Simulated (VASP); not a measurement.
# ScCu (Pm-3m) in VASP: single point with r2SCAN

Aim: the single point of ScCu with r2SCAN.

Everything below comes from runs of VASP 6.6.1. Logs are shortened: lines on timing, memory, paths and dates and some standing lists are left out, and cuts for length are marked.

## 1. The cell of the first run

It takes space group Pm-3m (No. 221, cubic). The conventional cell has a = 3.256 Å, b = 3.256 Å, c = 3.256 Å, α = 90.00°, β = 90.00°, γ = 90.00°. Sc (site symmetry m-3m) has 8 Cu at 2.82 Å and 6 Sc at 3.26 Å within 3.7 Å. Cu (site symmetry m-3m) has 8 Sc at 2.82 Å and 6 Cu at 3.26 Å within 3.7 Å.

## 2. Single point, r2SCAN

The input, POSCAR:

```
ScCu
1.0
    3.2560000000      0.0000000000      0.0000000000
    0.0000000000      3.2560000000      0.0000000000
    0.0000000000      0.0000000000      3.2560000000
Sc Cu
1 1
Direct
    0.5000000000      0.5000000000      0.5000000000
    0.0000000000      0.0000000000      0.0000000000
```

The input, INCAR.step1:

```
PREC = Accurate
ENCUT = 660
ISMEAR = 1
SIGMA = 0.1
LREAL = F
LASPH = T
NELM = 120
NBANDS = 18
GGA = PE
ALGO = Normal
EDIFF = 1E-5
LWAVE = T
LCHARG = F
GGA_COMPAT = F
```

The input, INCAR.step2:

```
PREC = Accurate
ENCUT = 660
EDIFF = 1E-6
ISMEAR = 1
SIGMA = 0.1
LREAL = F
LASPH = T
NELM = 120
ALGO = Normal
ISIF = 2
LWAVE = F
LCHARG = T
METAGGA = R2SCAN
LMIXTAU = T
LELF = T
LVHAR = T
NBANDS = 18
ISTART = 1
GGA_COMPAT = F
```

The input, KPOINTS:

```
regular mesh
0
Gamma
  6 6 6
```

Potentials or basis: VASP PAW PBE potentials, release 64 (Sc_sv, Cu).

Command:

```bash
$ cat potpaw_PBE.64/Sc_sv/POTCAR potpaw_PBE.64/Cu/POTCAR > POTCAR
$ cp INCAR.step1 INCAR
$ mpirun -np 1 vasp_std > vasp.out
$ cp INCAR.step2 INCAR
$ mpirun -np 1 vasp_std > vasp.out
```

OUTCAR:

```text
PREC = Accurate
   ENCUT = 660
   EDIFF = 1E-6
   ISMEAR = 1
   LREAL = F
   LASPH = T
   NELM = 120
   ISIF = 2
   METAGGA = R2SCAN
   ISTART = 1

 ion  position               nearest neighbor table
   1  0.500  0.500  0.500-   2 2.82   2 2.82   2 2.82   2 2.82   2 2.82   2 2.82   2 2.82   2 2.82

   2  0.000  0.000  0.000-   1 2.82   1 2.82   1 2.82   1 2.82   1 2.82   1 2.82   1 2.82   1 2.82

  LATTYP: Found a simple cubic cell.
 ALAT       =     3.2560000000

  Lattice vectors:

 A1 = (   3.2560000000,   0.0000000000,   0.0000000000)
 A2 = (   0.0000000000,   3.2560000000,   0.0000000000)
 A3 = (   0.0000000000,   0.0000000000,   3.2560000000)

Analysis of symmetry for initial positions (statically):
=====================================================================
 Subroutine PRICEL returns:
 Original cell was already a primitive cell.

 Routine SETGRP: Setting up the symmetry group for a
 simple cubic supercell.

 Subroutine GETGRP returns: Found 48 space group operations
 (whereof 48 operations were pure point group operations)
 out of a pool of 48 trial point group operations.

The static configuration has the point symmetry O_h .

Analysis of symmetry for dynamics (positions and initial velocities):
=====================================================================
 Subroutine PRICEL returns:
 Original cell was already a primitive cell.

 Routine SETGRP: Setting up the symmetry group for a
 simple cubic supercell.

 Subroutine GETGRP returns: Found 48 space group operations
 (whereof 48 operations were pure point group operations)
 out of a pool of 48 trial point group operations.

The dynamic configuration has the point symmetry O_h .

 Subroutine INISYM returns: Found 48 space group operations
 (whereof 48 operations are pure point group operations),
 and found     1 'primitive' translations

----------------------------------------------------------------------------------------

                                     Primitive cell

  volume of cell :      34.5186

  direct lattice vectors                    reciprocal lattice vectors
     3.256000000  0.000000000  0.000000000     0.307125307  0.000000000  0.000000000
     0.000000000  3.256000000  0.000000000     0.000000000  0.307125307  0.000000000
     0.000000000  0.000000000  3.256000000     0.000000000  0.000000000  0.307125307

  length of vectors
     3.256000000  3.256000000  3.256000000     0.307125307  0.307125307  0.307125307

  position of ions in fractional coordinates (direct lattice)
     0.500000000  0.500000000  0.500000000
     0.000000000  0.000000000  0.000000000

  ion indices of the primitive-cell ions
   primitive index   ion index
                 1           1
                 2           2

----------------------------------------------------------------------------------------

 KPOINTS: regular mesh

Automatic generation of k-mesh.
 Grid dimensions read from file:
 generate k-points for:    6    6    6

 Generating k-lattice:

  Cartesian coordinates                     Fractional coordinates (reciprocal lattice)
     0.051187551  0.000000000  0.000000000     0.166666667  0.000000000  0.000000000
     0.000000000  0.051187551  0.000000000     0.000000000  0.166666667  0.000000000
     0.000000000  0.000000000  0.051187551     0.000000000  0.000000000  0.166666667

  Length of vectors
     0.051187551  0.051187551  0.051187551

  Shift w.r.t. Gamma in fractional coordinates (k-lattice)
     0.000000000  0.000000000  0.000000000

 Subroutine IBZKPT returns following result:
 ===========================================

 Found     20 irreducible k-points:

 Following reciprocal coordinates:
            Coordinates               Weight
  0.000000  0.000000  0.000000      1.000000
  0.166667  0.000000  0.000000      6.000000
  0.333333  0.000000  0.000000      6.000000
  0.500000  0.000000  0.000000      3.000000
  0.166667  0.166667  0.000000     12.000000
  0.333333  0.166667  0.000000     24.000000
[... 12 lines left out ...]
  0.500000  0.500000  0.333333      6.000000
  0.500000  0.500000  0.500000      1.000000
   k-points           NKPTS =     20   k-points in BZ     NKDIM =     20   number of bands    NBANDS=     18
   number of dos      NEDOS =    301   number of ions     NIONS =      2
   total plane-waves  NPLWV =  21952
   dimension x,y,z NGX =    28 NGY =   28 NGZ =   28
   dimension x,y,z NGXF=    56 NGYF=   56 NGZF=   56
   ions per type =               1   1
   NGX,Y,Z   is equivalent  to a cutoff of  14.30, 14.30, 14.30 a.u.
   NGXF,Y,Z  is equivalent  to a cutoff of  28.59, 28.59, 28.59 a.u.
 SYSTEM =  unknown system
   PREC   = accura    normal or accurate (medium, high low for compatibility)
   ISTART =      1    job   : 0-new  1-cont  2-samecut
   ICHARG =      0    charge: 1-file 2-atom 10-const
   ISPIN  =      1    spin polarized calculation?
   LNONCOLLINEAR =      F non collinear calculations
   LSORBIT =      F    spin-orbit coupling
   LASPH  =      T    aspherical Exc in radial PAW
   ENCUT  =  660.0 eV  48.51 Ry    6.96 a.u.   6.82  6.82  6.82*2*pi/ulx,y,z
   NELM   =    120;   NELMIN=  2; NELMDL=  0     # of ELM steps
   EDIFF  = 0.1E-05   stopping-criterion for ELM
   LREAL  =      F    real-space projection
   EDIFFG = 0.1E-04   stopping-criterion for IOM
   NSW    =      0    number of steps for IOM
   IBRION =     -1    ionic relax: 0-MD 1-quasi-New 2-CG
   NFREE  =      0    steps in history (QN), initial steepest desc. (CG)
   ISIF   =      2    stress and relaxation
   ISYM   =      2    0-nonsym 1-usesym 2-fastsym
   POTIM  = 0.5000    time-step for ionic-motion
   TEBEG  =    0.0;   TEEND  =   0.0 temperature during run
   PSTRESS=    0.0 pullay stress
   NELECT =      22.0000    total number of electrons
   NUPDOWN=      -1.0000    fix difference up-down
   EMIN   =  10.00;   EMAX   =-10.00  energy-range for DOS
   EFERMI =   0.00;   METHOD = LEGACY
   ISMEAR =     1;   SIGMA  =   0.10  broadening in eV -4-tet -1-fermi 0-gaus
   EFERMI_NEDOS =   21; number of points for ismear=-14 and -15
   IALGO  =     38    algorithm
   IMIX   =      4    mixing-type and parameters
     AMIX     =   0.40;   BMIX     =  1.00
     AMIX_MAG =   1.60;   BMIX_MAG =  1.00
  volume/ion in A,a.u.               =      17.26       116.47
  Fermi-wavevector in a.u.,A,eV,Ry     =   1.408850  2.662340 27.005625  1.984857
  Thomas-Fermi vector in A             =   2.530966
   LORBIT       =      0    0 simple, 1 ext, 2 COOP (PROOUT), +10 PAW based schemes
   METAGGA = R2SCAN    functional components
   LHFCALC =     F    Hartree Fock is set to
   AEXX    =    0.0000 exact exchange contribution
   IVDW    =     0    specifies the selected vdW correction
   LEPSILON=     F    determine dielectric tensor
   LRPA    =     F    only Hartree local field effects (RPA)
 non-spin polarized calculation
 Methfessel and Paxton  Order N= 1 SIGMA  =   0.10
  energy-cutoff  :      660.00
  volume of cell :       34.52
 maximum number of plane-waves:      1357
 NGX is ok and might be reduce to    28
   NGX = 13   NGY = 13   NGZ = 13

 number of electron      22.0000012 magnetization

 Free energy of the ion-electron system (eV)
  ---------------------------------------------------
  ext. energy  EPLUGINS =         0.00000000
  ---------------------------------------------------
  free energy    TOTEN  =       -22.71532427 eV

  energy without entropy =      -22.71618834  energy(sigma->0) =      -22.71561229

 E-fermi :   5.4496     XC(G=0): -11.9782

 val. band max:        5.3954660282   @ k =   0.3333   0.3333   0.1667
 cond. band min:       5.5080537935   @ k =   0.5000   0.5000   0.0000
 fundamental gap:      0.1125877653
 Fermi energy:         5.4496222497

 k-point     1 :       0.0000    0.0000    0.0000
  band No.  band energies     occupation
      1     -46.3090      2.00000
      2     -23.8569      2.00000
      3     -23.8569      2.00000
      4     -23.8569      2.00000
      5      -2.0051      2.00000
      6       1.5150      2.00000
[... 10 lines left out ...]
     17      12.5761      0.00000
     18      12.5761      0.00000

 k-point     2 :       0.1667    0.0000    0.0000
  band No.  band energies     occupation
      1     -46.3035      2.00000
      2     -23.9171      2.00000
      3     -23.8519      2.00000
      4     -23.8519      2.00000
      5      -1.5380      2.00000
      6       1.6119      2.00000
[... 10 lines left out ...]
     17      13.6823      0.00000
     18      13.6823      0.00000

 k-point     3 :       0.3333    0.0000    0.0000
  band No.  band energies     occupation
      1     -46.2925      2.00000
      2     -24.0357      2.00000
      3     -23.8417      2.00000
      4     -23.8417      2.00000
      5      -0.2626      2.00000
      6       1.8186      2.00000
[... 10 lines left out ...]
     17      15.9616      0.00000
     18      15.9616      0.00000

 k-point     4 :       0.5000    0.0000    0.0000
  band No.  band energies     occupation
      1     -46.2871      2.00000
      2     -24.0941      2.00000
      3     -23.8367      2.00000
      4     -23.8366      2.00000
      5       0.9054      2.00000
      6       1.9294      2.00000
[... 291 lines left out ...]
      4     -23.9810      2.00000
      5       1.8042      2.00000
      6       1.9640      2.00000
[... 10 lines left out ...]
     17      10.9906      0.00000
     18      14.1763      0.00000

 k-point    19 :       0.5000    0.5000    0.3333
  band No.  band energies     occupation
      1     -46.2510      2.00000
      2     -24.0357      2.00000
      3     -24.0357      2.00000
      4     -23.9758      2.00000
      5       1.8123      2.00000
      6       1.9503      2.00000
[... 10 lines left out ...]
     17      10.7367      0.00000
     18      12.6669      0.00000

 k-point    20 :       0.5000    0.5000    0.5000
  band No.  band energies     occupation
      1     -46.2458      2.00000
      2     -24.0286      2.00000
      3     -24.0286      2.00000
      4     -24.0286      2.00000
      5       1.9124      2.00000
      6       1.9124      2.00000
[... 10 lines left out ...]
     17      12.0679      0.00000
     18      12.0679      0.00000

------------------------ aborting loop because EDIFF is reached ----------------------------------------

  FORCE on cell =-STRESS in cart. coord.  units (eV):
  Direction    XX          YY          ZZ          XY          YZ          ZX
  --------------------------------------------------------------------------------------
  -------------------------------------------------------------------------------------
  Total       -0.2145584     -0.2145584     -0.2145584     -0.0000000      0.0000000      0.0000000
  in kB       -9.9587063     -9.9587063     -9.9587063     -0.0000000      0.0000000      0.0000000
  external PRESSURE =      -9.9587063 kB  Pullay stress =       0.0000000 kB

 VOLUME and BASIS-vectors are now :
 -----------------------------------------------------------------------------
  energy-cutoff  :      660.00
  volume of cell :       34.52
      direct lattice vectors                 reciprocal lattice vectors
     3.256000000  0.000000000  0.000000000     0.307125307  0.000000000  0.000000000
     0.000000000  3.256000000  0.000000000     0.000000000  0.307125307  0.000000000
     0.000000000  0.000000000  3.256000000     0.000000000  0.000000000  0.307125307

 POSITION                                       TOTAL-FORCE (eV/Angst)
 -----------------------------------------------------------------------------------
      1.62800      1.62800      1.62800         0.000000      0.000000      0.000000
      0.00000      0.00000      0.00000         0.000000      0.000000      0.000000
 -----------------------------------------------------------------------------------
    total drift:                               -0.000000      0.000000      0.000000

  FREE ENERGIE OF THE ION-ELECTRON SYSTEM (eV)
  ---------------------------------------------------
  free  energy   TOTEN  =       -22.7153242667 eV

  energy  without entropy=      -22.7161883396  energy(sigma->0) =      -22.71561229
```

It took 59 s on 1 thread of Intel Xeon 8481C, shared host; peak memory 0.17 GiB.

Results:

```yaml
Free_energy: -22.7153 eV
Pressure: -1.0 GPa
Band_gap_on_the_k_mesh: zero (bands 11 and 12 overlap by 2.24 eV)
```

Levels at points of the mesh, in eV from the Fermi level:
```csv
k point,band 8,band 9,band 10,band 11,band 12,band 13,band 14,band 15
"(0.00, 0.00, 0.00)",-3.04,-3.04,-3.04,0.76,0.76,3.47,3.47,3.47
"(0.50, 0.00, 0.00)",-3.16,-3.16,-2.94,-2.15,0.57,1.62,1.62,3.39
"(0.50, 0.50, 0.00)",-3.38,-2.70,-1.80,0.06,0.06,1.14,2.77,2.77
"(0.50, 0.50, 0.50)",-2.69,-2.69,-1.48,-1.48,-1.48,3.42,4.26,4.26
```

Caveat: the PAW data sets were made with another functional, which shifts forces and pressure a little.

The gap in the log of VASP goes by the Fermi energy; the results here count the filled bands.